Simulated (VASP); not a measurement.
# Ba, band structure: which settings are enough?

Ba, Im-3m (no. 229), 1 atom in the cell. LDA; PAW potentials Ba_sv (LDA set). VASP 6.6.1.

Wanted: band energies at the path's corners within 0.006 eV.

What the run is for: bands; Accuracy asked: tight; Route: KPOINTS_OPT.

Band energies at the path's corners: counted from the Fermi level of the mesh, whose own shifts they hold.

POSCAR:
```
Ba
1.0
   -2.5065000000      2.5065000000      2.5065000000
    2.5065000000     -2.5065000000      2.5065000000
    2.5065000000      2.5065000000     -2.5065000000
Ba
1
Direct
    0.0000000000      0.0000000000      0.0000000000
```

The series start from Plane-wave cutoff (eV): 210; Smearing width (eV): 0.07; k-point mesh: 9 × 9 × 9; Electronic threshold (eV): 1e-6; Precision mode (PREC): Accurate; Bands in all (NBANDS): 19. Each series keeps the choices made before it, and each single choice may use up half of a tolerance.

## Plane-wave cutoff (eV)

| Plane-wave cutoff (eV) | Band energies at the path's corners, largest deviation (eV) | Time (s) |
|---|---|---|
| 150 | 0.0210 | 5.3 |
| 180 | 0.0039 | 6.4 |
| 210 | 0.0031 | 7.3 |
| 240 | 0.0014 | 7.7 |
| 300 | 0.0002 | 16 |
| 380 | 0.0002 | 17 |
| 500 (reference) | 0.0000 | 19 |

Chosen: 240, the loosest value from which every tighter one stays within half of the tolerance.

## Smearing width (eV)

| Smearing width (eV) | Band energies at the path's corners, largest deviation (eV) | Time (s) |
|---|---|---|
| 0.3 | 0.0134 | 7.6 |
| 0.2 | 0.0243 | 7.6 |
| 0.15 | 0.0274 | 7.5 |
| 0.1 | 0.0211 | 7.5 |
| 0.07 | 0.0108 | 7.7 |
| 0.04 (reference) | 0.0000 | 7.8 |

Chosen: 0.04; the next looser run is off by more than half of the tolerance, so convergence isn't shown beyond this value.

These runs use the 9 × 9 × 9 mesh.

## k-point mesh

| k-point mesh | Band energies at the path's corners, largest deviation (eV) | Time (s) |
|---|---|---|
| 3 × 3 × 3 | 0.0599 | 5.0 |
| 4 × 4 × 4 | 0.1598 | 5.1 |
| 6 × 6 × 6 | 0.0328 | 6.0 |
| 7 × 7 × 7 | 0.0955 | 6.4 |
| 9 × 9 × 9 | 0.0349 | 7.8 |
| 10 × 10 × 10 | 0.0339 | 8.7 |
| 12 × 12 × 12 (reference) | 0.0000 | 11 |

Chosen: 12 × 12 × 12; the next looser run is off by more than half of the tolerance, so convergence isn't shown beyond this value.

## Electronic threshold (eV)

| Electronic threshold (eV) | Band energies at the path's corners, largest deviation (eV) | Time (s) |
|---|---|---|
| 0.001 | 0.0013 | 8.1 |
| 0.0001 | 0.0011 | 9.2 |
| 1e-5 | 0.0002 | 10 |
| 1e-6 | 0.0000 | 11 |
| 1e-7 (reference) | 0.0000 | 11 |

Chosen: 0.001.

## Precision mode (PREC)

| Precision mode (PREC) | Band energies at the path's corners, largest deviation (eV) | Time (s) |
|---|---|---|
| SingleN | 0.0002 | 4.2 |
| Normal | 0.0001 | 4.1 |
| Accurate (reference) | 0.0000 | 8.1 |

Chosen: SingleN.

## Bands in all (NBANDS)

| Bands in all (NBANDS) | Band energies at the path's corners, largest deviation (eV) | Time (s) |
|---|---|---|
| 10 | 0.0005 | 2.5 |
| 11 | 0.0008 | 2.7 |
| 12 | 0.0008 | 2.7 |
| 14 | 0.0008 | 3.2 |
| 19 | 0.0004 | 4.2 |
| 29 (reference) | 0.0000 | 6.1 |

Chosen: 10.

## All choices together

| Input | Band energies at the path's corners, largest deviation (eV) | Time (s) |
|---|---|---|
| the program's defaults (naive) | 0.0775 | 1.8 |
| chosen settings | 0.0022 | 2.5 |
| reference settings throughout | 0.0000 | 48 |

The chosen settings stay within the tolerance of the reference run, but the reference itself isn't shown to be converged in: Smearing width (eV), k-point mesh.

## The input

INCAR:
```
GGA      = CA             # functional
ISMEAR   = 0              # smearing method
SIGMA    = 0.04           # smearing width, eV
LWAVE    = False          # write WAVECAR
LCHARG   = False          # write CHGCAR
NBANDS   = 10             # bands
PREC     = SingleN        # precision mode
LASPH    = True           # aspherical terms in the spheres
LREAL    = False          # projectors in reciprocal space
ALGO     = Normal         # electronic algorithm
EDIFF    = 0.001          # SCF threshold, eV
NELM     = 120            # most SCF steps
GGA_COMPAT= False        
ENCUT    = 240            # plane-wave cutoff, eV
```

KPOINTS:
```
Automatic mesh
0
Gamma
  12 12 12
  0 0 0
```

KPOINTS_OPT:
```
path GHNGPH,PN
12
line-mode
reciprocal
 0.0000000000  0.0000000000  0.0000000000  G
 0.5000000000 -0.5000000000  0.5000000000  H

 0.5000000000 -0.5000000000  0.5000000000  H
 0.0000000000  0.0000000000  0.5000000000  N

 0.0000000000  0.0000000000  0.5000000000  N
 0.0000000000  0.0000000000  0.0000000000  G

 0.0000000000  0.0000000000  0.0000000000  G
 0.2500000000  0.2500000000  0.2500000000  P

 0.2500000000  0.2500000000  0.2500000000  P
 0.5000000000 -0.5000000000  0.5000000000  H

 0.2500000000  0.2500000000  0.2500000000  P
 0.0000000000  0.0000000000  0.5000000000  N
```

Commands:
```
cat potpaw_LDA.64/Ba_sv/POTCAR > POTCAR
mpirun -np 1 vasp_std > vasp.out
```

Limits: Spin-orbit coupling is off, though it shifts bands of the heavy elements by a tenth of an eV or more.

The chosen input took VASP 6.6.1 2.5 s on 1 core (Intel Xeon 6975P-C (Granite Rapids)), a shared host.

## An input that fails: fixed density asked without a density file (and a path of k points in place of the mesh)

VASP's message: ERROR: charge density could not be read from file CHGCAR for ICHARG>10.

Changes against the starting input:
```
- NELM = 120
+ NELM = 77
+ ICHARG = 11
```
